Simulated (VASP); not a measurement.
# BeTe (F-43m) in VASP: further runs

Runs on BeTe. Level: BLYP. Tasks: single point, relaxation of cell and atoms.

All numbers are computed with VASP 6.6.1; they aren't measurements. Logs are shortened: lines on timing, memory, paths and dates and some standing lists are left out, and cuts for length are marked.

### 1 The structure

It takes space group F-43m (No. 216, cubic). Conventional cell: a = 5.750 Å, b = 5.750 Å, c = 5.750 Å, α = 90.00°, β = 90.00°, γ = 90.00°. Be (site symmetry -43m) has 4 Te at 2.49 Å as nearest neighbours. Around Te (site symmetry -43m) lie 4 Be at 2.49 Å.

### 2 Single point, BLYP

INCAR

```
PREC     = Accurate       # precision mode
ENCUT    = 520            # plane-wave cutoff, eV
EDIFF    = 1E-6           # SCF threshold, eV
ISMEAR   = 0              # smearing method
SIGMA    = 0.02           # smearing width, eV
LREAL    = False          # projectors in reciprocal space
LASPH    = True           # aspherical terms in the spheres
NELM     = 60             # most SCF steps
ALGO     = Normal         # electronic algorithm
ISIF     = 2              # what is computed and relaxed
LWAVE    = False          # write WAVECAR
LCHARG   = True           # write CHGCAR
GGA      = B5             # functional
ALDAX    = 1.0          
AGGAX    = 1.0          
AGGAC    = 1.0          
ALDAC    = 0.0          
LELF     = True           # ELF
LVHAR    = True         
NBANDS   = 11             # bands
```

KPOINTS

```
Automatic mesh
0
Gamma
  8 8 8
```

POSCAR

```
BeTe
1.0
    0.0000000000      2.8749389606      2.8749389606
    2.8749389606      0.0000000000      2.8749389606
    2.8749389606      2.8749389606      0.0000000000
Be Te
1 1
Direct
    0.0000000000      0.0000000000      0.0000000000
    0.2500000000      0.2500000000      0.2500000000
```

Potentials or basis: VASP PAW PBE potentials, release 64 (Be, Te).

Launch:

```
cat potpaw_PBE.64/Be/POTCAR potpaw_PBE.64/Te/POTCAR > POTCAR
mpirun -np 1 vasp_std > vasp.out
```

OUTCAR:

```text
PREC = Accurate
   ENCUT = 520
   EDIFF = 1E-6
   ISMEAR = 0
   LREAL = False
   LASPH = True
   NELM = 60
   ISIF = 2
   GGA = B5

 ion  position               nearest neighbor table
   1  0.000  0.000  0.000-   2 2.49   2 2.49   2 2.49   2 2.49
   2  0.250  0.250  0.250-   1 2.49   1 2.49   1 2.49   1 2.49

  LATTYP: Found a face centered cubic cell.
 ALAT       =     5.7498779212

  Lattice vectors:

 A1 = (   0.0000000000,   2.8749389606,   2.8749389606)
 A2 = (   2.8749389606,   0.0000000000,   2.8749389606)
 A3 = (   2.8749389606,   2.8749389606,   0.0000000000)

Analysis of symmetry for initial positions (statically):
=====================================================================
 Subroutine PRICEL returns:
 Original cell was already a primitive cell.

 Routine SETGRP: Setting up the symmetry group for a
 face centered cubic supercell.

 Subroutine GETGRP returns: Found 24 space group operations
 (whereof 24 operations were pure point group operations)
 out of a pool of 48 trial point group operations.

The static configuration has the point symmetry T_d .

Analysis of symmetry for dynamics (positions and initial velocities):
=====================================================================
 Subroutine PRICEL returns:
 Original cell was already a primitive cell.

 Routine SETGRP: Setting up the symmetry group for a
 face centered cubic supercell.

 Subroutine GETGRP returns: Found 24 space group operations
 (whereof 24 operations were pure point group operations)
 out of a pool of 48 trial point group operations.

The dynamic configuration has the point symmetry T_d .

 Subroutine INISYM returns: Found 24 space group operations
 (whereof 24 operations are pure point group operations),
 and found     1 'primitive' translations

----------------------------------------------------------------------------------------

                                     Primitive cell

  volume of cell :      47.5243

  direct lattice vectors                    reciprocal lattice vectors
     0.000000000  2.874938961  2.874938961    -0.173916736  0.173916736  0.173916736
     2.874938961  0.000000000  2.874938961     0.173916736 -0.173916736  0.173916736
     2.874938961  2.874938961  0.000000000     0.173916736  0.173916736 -0.173916736

  length of vectors
     4.065777669  4.065777669  4.065777669     0.301232623  0.301232623  0.301232623

  position of ions in fractional coordinates (direct lattice)
     0.000000000  0.000000000  0.000000000
     0.250000000  0.250000000  0.250000000

  ion indices of the primitive-cell ions
   primitive index   ion index
                 1           1
                 2           2

----------------------------------------------------------------------------------------

 KPOINTS: Automatic mesh

Automatic generation of k-mesh.
 Grid dimensions read from file:
 generate k-points for:    8    8    8

 Generating k-lattice:

  Cartesian coordinates                     Fractional coordinates (reciprocal lattice)
    -0.021739592  0.021739592  0.021739592     0.125000000  0.000000000  0.000000000
     0.021739592 -0.021739592  0.021739592     0.000000000  0.125000000  0.000000000
     0.021739592  0.021739592 -0.021739592     0.000000000  0.000000000  0.125000000

  Length of vectors
     0.037654078  0.037654078  0.037654078

  Shift w.r.t. Gamma in fractional coordinates (k-lattice)
     0.000000000  0.000000000  0.000000000

 Subroutine IBZKPT returns following result:
 ===========================================

 Found     29 irreducible k-points:

 Following reciprocal coordinates:
            Coordinates               Weight
  0.000000  0.000000  0.000000      1.000000
  0.125000  0.000000  0.000000      8.000000
  0.250000  0.000000  0.000000      8.000000
  0.375000  0.000000  0.000000      8.000000
  0.500000  0.000000  0.000000      4.000000
  0.125000  0.125000  0.000000      6.000000
[... 16 lines left out ...]
  0.500000  0.250000  0.125000     48.000000
 -0.375000  0.250000  0.125000     24.000000
 [... further k-points ...]
   k-points           NKPTS =     29   k-points in BZ     NKDIM =     29   number of bands    NBANDS=     11
   number of dos      NEDOS =    301   number of ions     NIONS =      2
   total plane-waves  NPLWV =  27000
   dimension x,y,z NGX =    30 NGY =   30 NGZ =   30
   dimension x,y,z NGXF=    60 NGYF=   60 NGZF=   60
   ions per type =               1   1
   NGX,Y,Z   is equivalent  to a cutoff of  12.27, 12.27, 12.27 a.u.
   NGXF,Y,Z  is equivalent  to a cutoff of  24.53, 24.53, 24.53 a.u.
 SYSTEM =  unknown system
   PREC   = accura    normal or accurate (medium, high low for compatibility)
   ISTART =      0    job   : 0-new  1-cont  2-samecut
   ICHARG =      2    charge: 1-file 2-atom 10-const
   ISPIN  =      1    spin polarized calculation?
   LNONCOLLINEAR =      F non collinear calculations
   LSORBIT =      F    spin-orbit coupling
   LASPH  =      T    aspherical Exc in radial PAW
   ENCUT  =  520.0 eV  38.22 Ry    6.18 a.u.   7.56  7.56  7.56*2*pi/ulx,y,z
   NELM   =     60;   NELMIN=  2; NELMDL= -5     # of ELM steps
   EDIFF  = 0.1E-05   stopping-criterion for ELM
   LREAL  =      F    real-space projection
   EDIFFG = 0.1E-04   stopping-criterion for IOM
   NSW    =      0    number of steps for IOM
   IBRION =     -1    ionic relax: 0-MD 1-quasi-New 2-CG
   NFREE  =      0    steps in history (QN), initial steepest desc. (CG)
   ISIF   =      2    stress and relaxation
   ISYM   =      2    0-nonsym 1-usesym 2-fastsym
   POTIM  = 0.5000    time-step for ionic-motion
   TEBEG  =    0.0;   TEEND  =   0.0 temperature during run
   PSTRESS=    0.0 pullay stress
   NELECT =       8.0000    total number of electrons
   NUPDOWN=      -1.0000    fix difference up-down
   EMIN   =  10.00;   EMAX   =-10.00  energy-range for DOS
   EFERMI =   0.00;   METHOD = LEGACY
   ISMEAR =     0;   SIGMA  =   0.02  broadening in eV -4-tet -1-fermi 0-gaus
   EFERMI_NEDOS =   21; number of points for ismear=-14 and -15
   IALGO  =     38    algorithm
   IMIX   =      4    mixing-type and parameters
     AMIX     =   0.40;   BMIX     =  1.00
     AMIX_MAG =   1.60;   BMIX_MAG =  1.00
  volume/ion in A,a.u.               =      23.76       160.35
  Fermi-wavevector in a.u.,A,eV,Ry     =   0.903926  1.708172 11.117078  0.817082
  Thomas-Fermi vector in A             =   2.027311
   LORBIT       =      0    0 simple, 1 ext, 2 COOP (PROOUT), +10 PAW based schemes
   GGA     = B5    functional components
   LHFCALC =     F    Hartree Fock is set to
   AEXX    =    0.0000 exact exchange contribution
   IVDW    =     0    specifies the selected vdW correction
   LEPSILON=     F    determine dielectric tensor
   LRPA    =     F    only Hartree local field effects (RPA)
 non-spin polarized calculation
 Gauss-broadening in eV      SIGMA  =   0.02
  energy-cutoff  :      520.00
  volume of cell :       47.52
 maximum number of plane-waves:      1303
   NGX = 15   NGY = 15   NGZ = 15

 number of electron       8.0000000 magnetization

 Free energy of the ion-electron system (eV)
  ---------------------------------------------------
  ext. energy  EPLUGINS =         0.00000000
  ---------------------------------------------------
  free energy    TOTEN  =        -6.62188644 eV

  energy without entropy =       -6.62188644  energy(sigma->0) =       -6.62188644

 E-fermi :   4.9140     XC(G=0):  -8.1998

 val. band max:        4.8163577457   @ k =   0.0000   0.0000   0.0000
 cond. band min:       7.1825084308   @ k =   0.5000   0.5000   0.0000
 fundamental gap:      2.3661506850
 Fermi energy:         4.9139529142

 k-point     1 :       0.0000    0.0000    0.0000
  band No.  band energies     occupation
      1      -7.0376      2.00000
      2       4.8164      2.00000
      3       4.8164      2.00000
      4       4.8164      2.00000
      5       8.3567      0.00000
      6       8.5729      0.00000
      7       8.5729      0.00000
      8       8.5729      0.00000
      9      13.2475      0.00000
     10      15.1048      0.00000
     11      15.1048      0.00000

 k-point     2 :       0.1250    0.0000    0.0000
  band No.  band energies     occupation
      1      -6.9056      2.00000
      2       3.6198      2.00000
      3       4.6128      2.00000
      4       4.6128      2.00000
      5       8.3555      0.00000
      6       8.8810      0.00000
      7       8.8810      0.00000
      8       9.6926      0.00000
      9      13.6709      0.00000
     10      14.2822      0.00000
     11      14.2822      0.00000

 k-point     3 :       0.2500    0.0000    0.0000
  band No.  band energies     occupation
      1      -6.5452      2.00000
      2       1.7798      2.00000
      3       4.2217      2.00000
      4       4.2217      2.00000
      5       8.1224      0.00000
      6       9.3880      0.00000
      7       9.3880      0.00000
      8      11.6022      0.00000
      9      14.0044      0.00000
     10      14.0044      0.00000
     11      14.0349      0.00000

 k-point     4 :       0.3750    0.0000    0.0000
  band No.  band energies     occupation
      1      -6.0981      2.00000
      2       0.3395      2.00000
      3       3.9141      2.00000
      4       3.9141      2.00000
      5       7.9363      0.00000
      6       9.5643      0.00000
      7       9.5643      0.00000
      8      12.7898      0.00000
      9      14.4514      0.00000
     10      14.9320      0.00000
     11      14.9320      0.00000

 k-point     5 :       0.5000    0.0000    0.0000
  band No.  band energies     occupation
      1      -5.8721      2.00000
      2      -0.2287      2.00000
      3       3.8026      2.00000
      4       3.8026      2.00000
      5       7.8694      0.00000
      6       9.5588      0.00000
      7       9.5588      0.00000
      8      12.8827      0.00000
      9      15.6024      0.00000
     10      16.2150      0.00000
     11      16.2150      0.00000
[... 211 lines left out ...]
 k-point    21 :       0.5000    0.5000    0.0000
  band No.  band energies     occupation
      1      -5.4491      2.00000
      2       0.1137      2.00000
      3       2.4470      2.00000
      4       2.4470      2.00000
      5       7.1825      0.00000
      6       7.7251      0.00000
      7      14.1347      0.00000
      8      14.1347      0.00000
      9      16.0025      0.00000
     10      17.3295      0.00000
     11      18.1104      0.00000

 k-point    22 :       0.3750    0.2500    0.1250
  band No.  band energies     occupation
      1      -6.2499      2.00000
      2       1.5158      2.00000
      3       2.8218      2.00000
      4       3.7274      2.00000
      5       8.5772      0.00000
      6       9.5378      0.00000
      7      10.4062      0.00000
      8      11.0116      0.00000
      9      13.7784      0.00000
     10      15.3559      0.00000
     11      15.8117      0.00000

 k-point    23 :       0.5000    0.2500    0.1250
  band No.  band energies     occupation
      1      -5.8571      2.00000
      2       0.5781      2.00000
      3       2.3158      2.00000
      4       3.3257      2.00000
      5       8.9699      0.00000
      6       9.5607      0.00000
      7      10.7636      0.00000
      8      11.6633      0.00000
      9      14.5948      0.00000
     10      15.0480      0.00000
     11      16.9304      0.00000

 k-point    24 :      -0.3750    0.2500    0.1250
  band No.  band energies     occupation
      1      -5.6648      2.00000
      2       0.1473      2.00000
      3       2.2045      2.00000
      4       3.1291      2.00000
      5       9.0683      0.00000
      6       9.3783      0.00000
      7      11.3656      0.00000
      8      12.4574      0.00000
      9      13.3937      0.00000
     10      16.2678      0.00000
     11      16.7719      0.00000

 [... further k-points ...]
[... 5 lines left out ...]
  --------------------------------------------------------------------------------------
  -------------------------------------------------------------------------------------
  Total        0.0676815      0.0676815      0.0676815     -0.0000000     -0.0000000      0.0000000
  in kB        2.2817311      2.2817311      2.2817311     -0.0000000     -0.0000000      0.0000000
  external PRESSURE =       2.2817311 kB  Pullay stress =       0.0000000 kB

 VOLUME and BASIS-vectors are now :
 -----------------------------------------------------------------------------
  energy-cutoff  :      520.00
  volume of cell :       47.52
      direct lattice vectors                 reciprocal lattice vectors
     0.000000000  2.874938961  2.874938961    -0.173916736  0.173916736  0.173916736
     2.874938961  0.000000000  2.874938961     0.173916736 -0.173916736  0.173916736
     2.874938961  2.874938961  0.000000000     0.173916736  0.173916736 -0.173916736

 POSITION                                       TOTAL-FORCE (eV/Angst)
 -----------------------------------------------------------------------------------
      0.00000      0.00000      0.00000         0.000000     -0.000000      0.000000
      1.43747      1.43747      1.43747        -0.000000      0.000000     -0.000000
 -----------------------------------------------------------------------------------
    total drift:                                0.000000      0.000000      0.000000

  FREE ENERGIE OF THE ION-ELECTRON SYSTEM (eV)
  ---------------------------------------------------
  free  energy   TOTEN  =        -6.6218864400 eV

  energy  without entropy=       -6.6218864400  energy(sigma->0) =       -6.62188644
```

Wall time 19 s (1 thread of AMD EPYC 7R13 (Zen 3), shared host); peak memory 0.14 GiB.

What came out:

```
Free energy            : -6.6219 eV
Pressure               : 0.2 GPa
Band gap on the k mesh : 2.37 eV, indirect (least direct gap 3.54 eV)
```

Caveat: the PAW data sets were made with another functional, which shifts forces and pressure a little; spin-orbit coupling is left out, which moves the levels of the heavy elements. A k mesh can miss the band edges.

### 3 Relaxation of cell and atoms, BLYP

This run uses another cell than the first one, of 21.25 Å³/atom, 0.894 times its volume.

INCAR

```
PREC     = Accurate       # precision mode
ENCUT    = 600            # plane-wave cutoff, eV
EDIFF    = 1E-6           # SCF threshold, eV
ISMEAR   = 0              # smearing method
SIGMA    = 0.02           # smearing width, eV
LREAL    = F              # projectors in reciprocal space
LASPH    = T              # aspherical terms in the spheres
NELM     = 60             # most SCF steps
ALGO     = Normal         # electronic algorithm
ISIF     = 3              # what is computed and relaxed
LWAVE    = F              # write WAVECAR
LCHARG   = F              # write CHGCAR
GGA      = B5             # functional
ALDAX    = 1.0          
AGGAX    = 1.0          
AGGAC    = 1.0          
ALDAC    = 0.0          
IBRION   = 2              # ionic algorithm
NSW      = 80             # ionic steps
EDIFFG   = -0.005         # ionic threshold
```

KPOINTS is that of step 2.

POSCAR

```
BeTe
1.0
    0.0000000000      2.7700000000      2.7700000000
    2.7700000000      0.0000000000      2.7700000000
    2.7700000000      2.7700000000      0.0000000000
Be Te
1 1
Direct
    0.0000000000      0.0000000000      0.0000000000
    0.2500000000      0.2500000000      0.2500000000
```

Potentials or basis: VASP PAW PBE potentials, release 64 (Be, Te).

Launch:

```
cat potpaw_PBE.64/Be/POTCAR potpaw_PBE.64/Te/POTCAR > POTCAR
mpirun -np 1 vasp_std > vasp.out
```

Wall time 47 s (1 thread of AMD EPYC 7R13 (Zen 3), shared host); peak memory 0.16 GiB.

It converged, with:

- Free energy: -6.6219 eV
- Relaxed volume: 23.85 Å³/atom
- Relaxed cell: a = 4.071 Å, b = 4.071 Å, c = 4.071 Å, α = 60.00°, β = 60.00°, γ = 60.00°
- Space group after relaxing (to 0.05 Å): F-43m (No. 216)
- Energy gained by relaxing: 54.9 meV/atom
- Ionic steps: 3
- Pressure after relaxing: 0.0 GPa
- Band gap on the k mesh: 2.37 eV, indirect (least direct gap 3.51 eV)

Step by step:
```
step  energy change (eV)  largest force (eV/Å)  pressure (GPa)  volume (Å³)
   1              0.0000                0.0000            7.45        42.51
   2             -0.1056                0.0000           -1.15        48.88
   3             -0.1098                0.0000            0.02        47.70
```

Final structure:
```
Be Te
1.0
     0.00000    2.87839    2.87839
     2.87839    0.00000    2.87839
     2.87839    2.87839    0.00000
Be Te
1 1
Direct
  0.00000 0.00000 0.00000
  0.25000 0.25000 0.25000
```

Levels at points of the mesh, in eV from the valence-band top:
```
           k point  band 1  band 2  band 3  band 4  band 5  band 6  band 7  band 8
(0.00, 0.00, 0.00)  -11.83    0.00    0.00    0.00    3.51    3.76    3.76    3.76
(0.50, 0.00, 0.00)  -10.68   -5.02   -1.01   -1.01    3.04    4.74    4.74    8.06
(0.50, 0.50, 0.00)  -10.26   -4.69   -2.36   -2.36    2.37    2.91    9.30    9.30
```

Caveat: the PAW data sets were made with another functional, which shifts forces and pressure a little; spin-orbit coupling is left out, which moves the levels of the heavy elements.
